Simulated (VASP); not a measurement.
# ZnNi (P4/mmm) in VASP: single point with r2SCAN

Aim: the single point of ZnNi with r2SCAN.

Everything below comes from runs of VASP 6.6.1. Logs are shortened: lines on timing, memory, paths and dates and some standing lists are left out, and cuts for length are marked.

## Step 1: Starting point

Symmetry: P4/mmm, No. 123, tetragonal system. Conventional cell: a = 2.697 Å, b = 2.697 Å, c = 3.182 Å, α = 90.00°, β = 90.00°, γ = 90.00°. Zn (site symmetry 4/mmm) is surrounded by 8 Ni at 2.48 Å and 4 Zn at 2.70 Å. Ni (site symmetry 4/mmm) has 8 Zn at 2.48 Å and 4 Ni at 2.70 Å as nearest neighbours.

The cell comes from a database or a generator and needn't be the stable form of this composition.

## Step 2: Single point, r2SCAN

The input, POSCAR:

```
ZnNi
1.0
    2.6965751011      0.0000000000      0.0000000000
    0.0000000000      2.6965751011      0.0000000000
    0.0000000000      0.0000000000      3.1819533800
Zn Ni
1 1
Direct
    0.5000000000      0.5000000000      0.5000000000
    0.0000000000      0.0000000000      0.0000000000
```

The input, INCAR.step1:

```
  ALGO = Normal
  EDIFF = 1E-4
  ENCUT = 520
  GGA = PE
  ISMEAR = -1
  LASPH = T
  LCHARG = F
  LREAL = F
  LWAVE = T
  NBANDS = 18
  NELM = 100
  PREC = Accurate
  SIGMA = 0.03
```

The input, INCAR.step2:

```
  ALGO = Normal
  EDIFF = 1E-7
  ENCUT = 520
  ISIF = 2
  ISMEAR = -1
  ISTART = 1
  LASPH = T
  LCHARG = F
  LMIXTAU = T
  LREAL = F
  LWAVE = F
  METAGGA = R2SCAN
  NBANDS = 18
  NELM = 100
  PREC = Accurate
  SIGMA = 0.03
```

The input, KPOINTS:

```
k-points
0
Gamma
  12 12 10
```

Potentials or basis: VASP PAW PBE potentials, release 64 (Zn, Ni).

Command:

```sh
> cat potpaw_PBE.64/Zn/POTCAR potpaw_PBE.64/Ni/POTCAR > POTCAR
> cp INCAR.step1 INCAR
> mpirun -np 1 vasp_std > vasp.out
> cp INCAR.step2 INCAR
> mpirun -np 1 vasp_std > vasp.out
```

OUTCAR:

```text
EDIFF = 1E-7
   ENCUT = 520
   ISIF = 2
   ISMEAR = -1
   ISTART = 1
   LASPH = T
   LREAL = F
   METAGGA = R2SCAN
   NELM = 100
   PREC = Accurate

 ion  position               nearest neighbor table
   1  0.500  0.500  0.500-   2 2.48   2 2.48   2 2.48   2 2.48   2 2.48   2 2.48   2 2.48   2 2.48

   2  0.000  0.000  0.000-   1 2.48   1 2.48   1 2.48   1 2.48   1 2.48   1 2.48   1 2.48   1 2.48

  LATTYP: Found a simple tetragonal cell.
 ALAT       =     2.6965751011
 C/A-ratio  =     1.1799980571

  Lattice vectors:

 A1 = (   2.6965751011,   0.0000000000,   0.0000000000)
 A2 = (   0.0000000000,   2.6965751011,   0.0000000000)
 A3 = (   0.0000000000,   0.0000000000,   3.1819533800)

Analysis of symmetry for initial positions (statically):
=====================================================================
 Subroutine PRICEL returns:
 Original cell was already a primitive cell.

 Routine SETGRP: Setting up the symmetry group for a
 simple tetragonal supercell.

 Subroutine GETGRP returns: Found 16 space group operations
 (whereof 16 operations were pure point group operations)
 out of a pool of 16 trial point group operations.

The static configuration has the point symmetry D_4h.

Analysis of symmetry for dynamics (positions and initial velocities):
=====================================================================
 Subroutine PRICEL returns:
 Original cell was already a primitive cell.

 Routine SETGRP: Setting up the symmetry group for a
 simple tetragonal supercell.

 Subroutine GETGRP returns: Found 16 space group operations
 (whereof 16 operations were pure point group operations)
 out of a pool of 16 trial point group operations.

The dynamic configuration has the point symmetry D_4h.

 Subroutine INISYM returns: Found 16 space group operations
 (whereof 16 operations are pure point group operations),
 and found     1 'primitive' translations

----------------------------------------------------------------------------------------

                                     Primitive cell

  volume of cell :      23.1376

  direct lattice vectors                    reciprocal lattice vectors
     2.696575101  0.000000000  0.000000000     0.370840775  0.000000000  0.000000000
     0.000000000  2.696575101  0.000000000     0.000000000  0.370840775  0.000000000
     0.000000000  0.000000000  3.181953380     0.000000000  0.000000000  0.314272361

  length of vectors
     2.696575101  2.696575101  3.181953380     0.370840775  0.370840775  0.314272361

  position of ions in fractional coordinates (direct lattice)
     0.500000000  0.500000000  0.500000000
     0.000000000  0.000000000  0.000000000

  ion indices of the primitive-cell ions
   primitive index   ion index
                 1           1
                 2           2

----------------------------------------------------------------------------------------

 KPOINTS: k-points

Automatic generation of k-mesh.
 Grid dimensions read from file:
 generate k-points for:   12   12   10

 Generating k-lattice:

  Cartesian coordinates                     Fractional coordinates (reciprocal lattice)
     0.030903398  0.000000000  0.000000000     0.083333333  0.000000000  0.000000000
     0.000000000  0.030903398  0.000000000     0.000000000  0.083333333  0.000000000
     0.000000000  0.000000000  0.031427236     0.000000000  0.000000000  0.100000000

  Length of vectors
     0.030903398  0.030903398  0.031427236

  Shift w.r.t. Gamma in fractional coordinates (k-lattice)
     0.000000000  0.000000000  0.000000000

 Subroutine IBZKPT returns following result:
 ===========================================

 Found    168 irreducible k-points:

 Following reciprocal coordinates:
            Coordinates               Weight
  0.000000  0.000000  0.000000      1.000000
  0.083333  0.000000  0.000000      4.000000
  0.166667  0.000000  0.000000      4.000000
  0.250000  0.000000  0.000000      4.000000
  0.333333  0.000000  0.000000      4.000000
  0.416667  0.000000  0.000000      4.000000
[... 16 lines left out ...]
  0.333333  0.333333  0.000000      4.000000
  0.416667  0.333333  0.000000      8.000000
 [... further k-points ...]
   k-points           NKPTS =    168   k-points in BZ     NKDIM =    168   number of bands    NBANDS=     18
   number of dos      NEDOS =    301   number of ions     NIONS =      2
   total plane-waves  NPLWV =   9600
   dimension x,y,z NGX =    20 NGY =   20 NGZ =   24
   dimension x,y,z NGXF=    40 NGYF=   40 NGZF=   48
   ions per type =               1   1
   NGX,Y,Z   is equivalent  to a cutoff of  12.33, 12.33, 12.54 a.u.
   NGXF,Y,Z  is equivalent  to a cutoff of  24.66, 24.66, 25.08 a.u.
 SYSTEM =  unknown system
   PREC   = accura    normal or accurate (medium, high low for compatibility)
   ISTART =      1    job   : 0-new  1-cont  2-samecut
   ICHARG =      0    charge: 1-file 2-atom 10-const
   ISPIN  =      1    spin polarized calculation?
   LNONCOLLINEAR =      F non collinear calculations
   LSORBIT =      F    spin-orbit coupling
   LASPH  =      T    aspherical Exc in radial PAW
   ENCUT  =  520.0 eV  38.22 Ry    6.18 a.u.   5.01  5.01  5.92*2*pi/ulx,y,z
   NELM   =    100;   NELMIN=  2; NELMDL=  0     # of ELM steps
   EDIFF  = 0.1E-06   stopping-criterion for ELM
   LREAL  =      F    real-space projection
   EDIFFG = 0.1E-05   stopping-criterion for IOM
   NSW    =      0    number of steps for IOM
   IBRION =     -1    ionic relax: 0-MD 1-quasi-New 2-CG
   NFREE  =      0    steps in history (QN), initial steepest desc. (CG)
   ISIF   =      2    stress and relaxation
   ISYM   =      2    0-nonsym 1-usesym 2-fastsym
   POTIM  = 0.5000    time-step for ionic-motion
   TEBEG  =    0.0;   TEEND  =   0.0 temperature during run
   PSTRESS=    0.0 pullay stress
   NELECT =      22.0000    total number of electrons
   NUPDOWN=      -1.0000    fix difference up-down
   EMIN   =  10.00;   EMAX   =-10.00  energy-range for DOS
   EFERMI =   0.00;   METHOD = LEGACY
   ISMEAR =    -1;   SIGMA  =   0.03  broadening in eV -4-tet -1-fermi 0-gaus
   EFERMI_NEDOS =   21; number of points for ismear=-14 and -15
   IALGO  =     38    algorithm
   IMIX   =      4    mixing-type and parameters
     AMIX     =   0.40;   BMIX     =  1.00
     AMIX_MAG =   1.60;   BMIX_MAG =  1.00
  volume/ion in A,a.u.               =      11.57        78.07
  Fermi-wavevector in a.u.,A,eV,Ry     =   1.609816  3.042110 35.259579  2.591506
  Thomas-Fermi vector in A             =   2.705465
   LORBIT       =      0    0 simple, 1 ext, 2 COOP (PROOUT), +10 PAW based schemes
   METAGGA = R2SCAN    functional components
   LHFCALC =     F    Hartree Fock is set to
   AEXX    =    0.0000 exact exchange contribution
   IVDW    =     0    specifies the selected vdW correction
   LEPSILON=     F    determine dielectric tensor
   LRPA    =     F    only Hartree local field effects (RPA)
 non-spin polarized calculation
  energy-cutoff  :      520.00
  volume of cell :       23.14
 maximum number of plane-waves:       640
   NGX = 11   NGY = 11   NGZ = 11

 number of electron      22.0000012 magnetization

 Free energy of the ion-electron system (eV)
  ---------------------------------------------------
  ext. energy  EPLUGINS =         0.00000000
  ---------------------------------------------------
  free energy    TOTEN  =       -21.36111369 eV

  energy without entropy =      -21.35929783  energy(sigma->0) =      -21.36020576

 E-fermi :   6.3764     XC(G=0): -14.1461

 val. band max:        6.2564084399   @ k =   0.0833   0.0000   0.3000
 cond. band min:       6.3798037159   @ k =   0.4167   0.1667   0.5000
 fundamental gap:      0.1233952759
 Fermi energy:         6.3763822915

 k-point     1 :       0.0000    0.0000    0.0000
  band No.  band energies     occupation
      1      -4.4521      2.00000
      2      -1.7869      2.00000
      3      -1.7046      2.00000
      4      -0.8422      2.00000
      5      -0.8422      2.00000
      6      -0.6610      2.00000
[... 10 lines left out ...]
     17      24.2706      0.00000
     18      30.3565      0.00000

 k-point     2 :       0.0833    0.0000    0.0000
  band No.  band energies     occupation
      1      -4.2938      2.00000
      2      -1.7547      2.00000
      3      -1.6718      2.00000
      4      -0.8702      2.00000
      5      -0.8340      2.00000
      6      -0.6821      2.00000
[... 10 lines left out ...]
     17      25.3244      0.00000
     18      29.6242      0.00000

 k-point     3 :       0.1667    0.0000    0.0000
  band No.  band energies     occupation
      1      -3.8282      2.00000
      2      -1.6755      2.00000
      3      -1.5660      2.00000
      4      -0.9459      2.00000
      5      -0.8113      2.00000
      6      -0.7393      2.00000
[... 10 lines left out ...]
     17      27.4091      0.00000
     18      28.1551      0.00000

 k-point     4 :       0.2500    0.0000    0.0000
  band No.  band energies     occupation
      1      -3.0970      2.00000
      2      -1.5730      2.00000
      3      -1.3785      2.00000
      4      -1.0472      2.00000
      5      -0.8164      2.00000
      6      -0.7801      2.00000
[... 375 lines left out ...]
      4      -1.0709      2.00000
      5      -0.9700      2.00000
      6       2.2573      2.00000
[... 10 lines left out ...]
     17      20.1812      0.00000
     18      21.2164      0.00000

 k-point    23 :       0.3333    0.3333    0.0000
  band No.  band energies     occupation
      1      -1.7421      2.00000
      2      -1.3577      2.00000
      3      -1.2346      2.00000
      4      -1.1767      2.00000
      5      -0.8204      2.00000
      6       0.7668      2.00000
[... 10 lines left out ...]
     17      23.2664      0.00000
     18      23.2791      0.00000

 k-point    24 :       0.4167    0.3333    0.0000
  band No.  band energies     occupation
      1      -1.7995      2.00000
      2      -1.3386      2.00000
      3      -1.3079      2.00000
      4      -1.2185      2.00000
      5      -0.6806      2.00000
      6       1.7846      2.00000
[... 10 lines left out ...]
     17      21.9266      0.00000
     18      22.2882      0.00000

 [... further k-points ...]

------------------------ aborting loop because EDIFF is reached ----------------------------------------

  FORCE on cell =-STRESS in cart. coord.  units (eV):
  Direction    XX          YY          ZZ          XY          YZ          ZX
  --------------------------------------------------------------------------------------
  -------------------------------------------------------------------------------------
  Total        0.0903249      0.0903249      0.1813806      0.0000000      0.0000000      0.0000000
  in kB        6.2545967      6.2545967     12.5597921      0.0000000      0.0000000      0.0000000
  external PRESSURE =       8.3563285 kB  Pullay stress =       0.0000000 kB

 VOLUME and BASIS-vectors are now :
 -----------------------------------------------------------------------------
  energy-cutoff  :      520.00
  volume of cell :       23.14
      direct lattice vectors                 reciprocal lattice vectors
     2.696575101  0.000000000  0.000000000     0.370840775  0.000000000  0.000000000
     0.000000000  2.696575101  0.000000000     0.000000000  0.370840775  0.000000000
     0.000000000  0.000000000  3.181953380     0.000000000  0.000000000  0.314272361

 POSITION                                       TOTAL-FORCE (eV/Angst)
 -----------------------------------------------------------------------------------
      1.34829      1.34829      1.59098         0.000000      0.000000      0.000000
      0.00000      0.00000      0.00000         0.000000      0.000000      0.000000
 -----------------------------------------------------------------------------------
    total drift:                               -0.000000      0.000000      0.000000

  FREE ENERGIE OF THE ION-ELECTRON SYSTEM (eV)
  ---------------------------------------------------
  free  energy   TOTEN  =       -21.3611136869 eV

  energy  without entropy=      -21.3592978335  energy(sigma->0) =      -21.36020576
```

Wall time 2.3 min (1 thread of Intel Xeon Platinum 8488C (Sapphire Rapids), shared host); peak memory 0.19 GiB.

What came out:

* Free energy: -21.3611 eV
* Pressure: 0.8 GPa
* Band gap on the k mesh: none (metal or under the smearing width)

Caveat: the PAW data sets were made with another functional, which shifts forces and pressure a little. Spin polarisation is off, so any magnetic state and its effect on volume and gap are missing.
